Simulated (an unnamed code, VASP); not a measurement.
# Cross-check of Cs2V4O9 (P4_2/m) between VASP and the unnamed code, part 3 of 3

Aim: how closely do two programs agree when they are given the same cell, functional and k mesh? Of the first pair: The structure shown is the start of the unnamed-code relaxation below; VASP solves that cell, so the two are compared at the walk's first step.

VASP 6.6.1 and the unnamed code.

So far. Step 3 (VASP: single point, LDA, start cell, pair 1): The run ends at a pressure of -5.54 GPa, with forces up to 0.43 eV/Å.

In doubt: warnings of the run leave room for a lower electronic state (unnamed code), so energies may not be the lowest and differences between runs may mislead.

## Step 6: VASP: single point, LDA, relaxed cell, pair 2

Level of this step: LDA, spin-polarised from a ferromagnetic start; plane waves and PAW (Cs_sv, V_sv, O) (VASP).

The same cell, functional (in two slightly different forms), mesh and smearing now go to VASP, with its own data sets.

INCAR reads:

```
SYSTEM = Cs2V4O9
PREC = Accurate
ENCUT = 600
EDIFF = 1E-06
NELM = 200
ISMEAR = -1
SIGMA = 0.05
LREAL = .FALSE.
ALGO = Normal
GGA = PW92
NBANDS = 148
ISPIN = 2
MAGMOM = -0 -0 -0 -0 0.64 0.64 0.64 0.64 0.64 0.64 0.64 0.64 -0.03 -0.03 -0.03 0.01 0.01 -0.03 0.01 -0.03 0.01 -0.03 0.01 0.01 0.01 0.01 -0.03 0.01 -0.03 0.01
LASPH = .TRUE.
LMAXMIX = 4
LORBIT = 11
LWAVE = .FALSE.
LCHARG = .FALSE.
ISIF = 2
GGA_COMPAT = .FALSE.
KPAR = 4
```

POSCAR reads:

```
Cs2V4O9
1.0
    5.6011925393      0.0000000000      0.0000000000
    0.0000000000      5.6011925393      0.0000000000
    0.0000000000      0.0000000000     14.7605114502
Cs V O
4 8 18
Direct
    0.7289469285      0.7466162543      0.5000000000
    0.7466162543      0.2710530715      0.0000000000
    0.2710530715      0.2533837457      0.5000000000
    0.2533837457      0.7289469285      0.0000000000
    0.2874640300      0.1496064535      0.7987812804
    0.1496064535      0.7125359700      0.7012187196
    0.7125359700      0.8503935465      0.7987812804
    0.2874640300      0.1496064535      0.2012187196
    0.1496064535      0.7125359700      0.2987812804
    0.8503935465      0.2874640300      0.2987812804
    0.8503935465      0.2874640300      0.7012187196
    0.7125359700      0.8503935465      0.2012187196
    0.7720411577      0.7705066374      0.9020643387
    0.7705066374      0.2279588423      0.5979356613
    0.2294933626      0.7720411577      0.5979356613
    0.1832271341      0.3793614403      0.2867101091
    0.6206385597      0.1832271341      0.2132898909
    0.7705066374      0.2279588423      0.4020643387
    0.8167728659      0.6206385597      0.7132898909
    0.2279588423      0.2294933626      0.9020643387
    0.3793614403      0.8167728659      0.2132898909
    0.2279588423      0.2294933626      0.0979356613
    0.3793614403      0.8167728659      0.7867101091
    0.1832271341      0.3793614403      0.7132898909
    0.0000000000      0.0000000000      0.7500000000
    0.6206385597      0.1832271341      0.7867101091
    0.7720411577      0.7705066374      0.0979356613
    0.8167728659      0.6206385597      0.2867101091
    0.2294933626      0.7720411577      0.4020643387
    0.0000000000      0.0000000000      0.2500000000
```

KPOINTS reads:

```
Automatic mesh
0
Gamma
7 7 3
0 0 0
```

PAW data sets: Cs_sv, V_sv and O (LDA family, release 64).

Command:

```sh
> mpirun -np 4 vasp_std
```

What it wrote:

```text
[banner, memory and clock lines left out]
running    4 mpi-ranks, on    1 nodes
[...]
[... a notice as in an earlier step ...]

 [... a notice as in an earlier step ...]

 LDA part: xc-table for (Slater(with rela. corr.)+PW92), standard interpolation
 POSCAR, INCAR and KPOINTS ok, starting setup
[...]
entering main loop
       N       E                     dE             d eps       ncg     rms          rms(c)
DAV:   1     0.342776300385E+04    0.34278E+04   -0.14711E+05 16128   0.187E+03
DAV:   2     0.171331633500E+03   -0.32564E+04   -0.31374E+04 16152   0.511E+02
DAV:   3    -0.301799901737E+03   -0.47313E+03   -0.46831E+03 17852   0.187E+02
DAV:   4    -0.319953482173E+03   -0.18154E+02   -0.17892E+02 18304   0.377E+01
[...]
DAV:  24    -0.255833331098E+03    0.10991E-04   -0.51320E-05 20688   0.307E-02    0.175E-02
DAV:  25    -0.255833333338E+03   -0.22400E-05   -0.16572E-05 16224   0.134E-02    0.118E-02
DAV:  26    -0.255833333255E+03    0.82491E-07   -0.56644E-06 14712   0.960E-03
   1 F= -.25583333E+03 E0= -.25576720E+03  d E =-.132271E+00  mag=     0.0011
```

OUTCAR, selected parts (step 6):

```text
  Total       -3.1562191     -3.1562191      2.8556963      0.0000001      0.0000000      0.0000000
  in kB      -10.9198158    -10.9198158      9.8800740      0.0000002      0.0000000      0.0000000
  external PRESSURE =      -3.9865192 kB  Pullay stress =       0.0000000 kB

 POSITION                                       TOTAL-FORCE (eV/Angst)
 -----------------------------------------------------------------------------------
      4.08297      4.18194      7.38026         0.008889     -0.004224     -0.000000
      4.18194      1.51822      0.00000        -0.004224     -0.008889     -0.000000
      1.51822      1.41925      7.38026        -0.008889      0.004224     -0.000000
      1.41925      4.08297      0.00000         0.004224      0.008889     -0.000000
      1.61014      0.83797     11.79042         1.200660     -0.896625     -0.108611
      0.83797      3.99105     10.35035        -0.896625     -1.200660      0.108611
      3.99105      4.76322     11.79042        -1.200660      0.896625     -0.108611
      1.61014      0.83797      2.97009         1.200660     -0.896625      0.108611
      0.83797      3.99105      4.41016        -0.896625     -1.200660     -0.108611
      4.76322      1.61014      4.41016         0.896625      1.200660     -0.108611
      4.76322      1.61014     10.35035         0.896625      1.200660      0.108611
      3.99105      4.76322      2.97009        -1.200660      0.896625      0.108611
      4.32435      4.31576     13.31493         0.213570     -0.131751      0.316210
      4.31576      1.27684      8.82584        -0.131751     -0.213570     -0.316210
[...]
-----------------------------------------------------------------------------------
    total drift:                               -0.000000      0.000000     -0.000000

  FREE ENERGIE OF THE ION-ELECTRON SYSTEM (eV)
  ---------------------------------------------------
  free  energy   TOTEN  =      -255.8333332551 eV

  energy  without entropy=     -255.7010624003  energy(sigma->0) =     -255.76719783

 magnetization (x)
# of ion       s       p       d       tot
------------------------------------------
    1       -0.000  -0.000   0.000  -0.000
    2       -0.000  -0.000   0.000  -0.000
    3       -0.000  -0.000   0.000  -0.000
    4       -0.000  -0.000   0.000  -0.000
    5       -0.000  -0.000  -0.000  -0.000
    6       -0.000  -0.000  -0.000  -0.000
    7       -0.000  -0.000  -0.000  -0.000
    8       -0.000  -0.000  -0.000  -0.000
    9       -0.000  -0.000  -0.000  -0.000
   10       -0.000  -0.000  -0.000  -0.000
   11       -0.000  -0.000  -0.000  -0.000
   12       -0.000  -0.000  -0.000  -0.000
   13        0.000   0.000   0.000   0.000
[...]
--------------------------------------------------
tot         -0.000   0.000  -0.003  -0.003

[... 1 part as in an earlier step ...]

[... 2 further parts left out ...]
[key lines of the parts left out:]
E-fermi :   4.3967
```

The moments of VASP's start collapse, so its state is non-magnetic.

## Step 7: Comparison

What differs besides the data sets and the points named for the pairs above, as far as they apply: the cutoff is 420 eV in the unnamed code and 600 eV in VASP; site moments are counted in spheres of each program's own size. Total energies have different zeros and are not compared.

Both answers:

| quantity | unnamed code | VASP | difference |
| --- | --- | --- | --- |
| pressure (GPa) | -0.03 | -0.40 | +0.37 |
| total moment (μB) | 7.96 | 0.00 | +7.95 |
| moment on V5 (μB) | 0.64 | 0.00 | +0.64 |
| moment on V6 (μB) | 0.64 | 0.00 | +0.64 |
| moment on V7 (μB) | 0.64 | 0.00 | +0.64 |
| moment on V8 (μB) | 0.64 | 0.00 | +0.64 |

Forces on 7 of the 30 atoms, those with the largest forces and the largest differences (eV/Å; atoms numbered as in POSCAR):

| atom | unnamed code x, y, z | VASP x, y, z |
| --- | --- | --- |
| V5 | 0.003, -0.001, 0.004 | 1.201, -0.897, -0.109 |
| V6 | -0.001, -0.003, -0.004 | -0.897, -1.201, 0.109 |
| V7 | -0.003, 0.001, 0.004 | -1.201, 0.897, -0.109 |
| V8 | 0.003, -0.001, -0.004 | 1.201, -0.897, 0.109 |
| V10 | 0.001, 0.003, 0.004 | 0.897, 1.201, -0.109 |
| V11 | 0.001, 0.003, -0.004 | 0.897, 1.201, 0.109 |
| V12 | -0.003, 0.001, -0.004 | -1.201, 0.897, 0.109 |

The forces differ by 552 meV/Å r.m.s., where the r.m.s. force is 0.003 eV/Å in the unnamed code and 0.552 eV/Å in VASP: the atoms lie near their places of rest in the unnamed code, so a percentage would say little (all taken over all components). The two runs ended with unlike total or site moments, perhaps in different magnetic states; the other differences may follow from that, so they don't measure the programs' precision.

## Step 8: What came out

```json
{"r.m.s. force difference (single point, LDA, start cell, pair 1)": "161 meV/Å", "difference in total moment (single point, LDA, relaxed cell, pair 2)": "8.0 μB", "r.m.s. force difference (single point, LDA, relaxed cell, pair 2)": "100 % of the r.m.s. force"}
```

The r.m.s. force difference is 100 % of the r.m.s. force (single point, LDA, relaxed cell, pair 2), beyond the 3 % picked in this series as the mark of a large difference. What causes the difference of the single point, LDA, start cell, pair 1 pair stays open here. The single point, LDA, relaxed cell, pair 2 pair compares unlike magnetic states, so its differences don't measure the programs. The runs of the single point, LDA, relaxed cell, pair 2 pair ended with unlike moments, so it says little about numerical agreement. By the marks of this series, far apart in the single point, LDA, relaxed cell, pair 2 pair: the r.m.s. force difference, 100 % of the r.m.s. force. What causes the difference of the single point, LDA, relaxed cell, pair 2 pair stays open here. How closely two codes agree says nothing of how well the functional describes the real material.

[Lines on the potential files, build, host, timing and source positions are cut from VASP's logs without a mark.]

[Logs are printed without paths, hosts, clocks, repeated set-up lines and the standing remarks that a program may print on its own settings, such as how far it seeks lower states.]

[Hosts, paths, dates, database ids (printed as entryN), source tags and the programs' standing remarks are cut or masked in the printed files.]

[VASP runs that did not converge can be left out without a line of their own.]
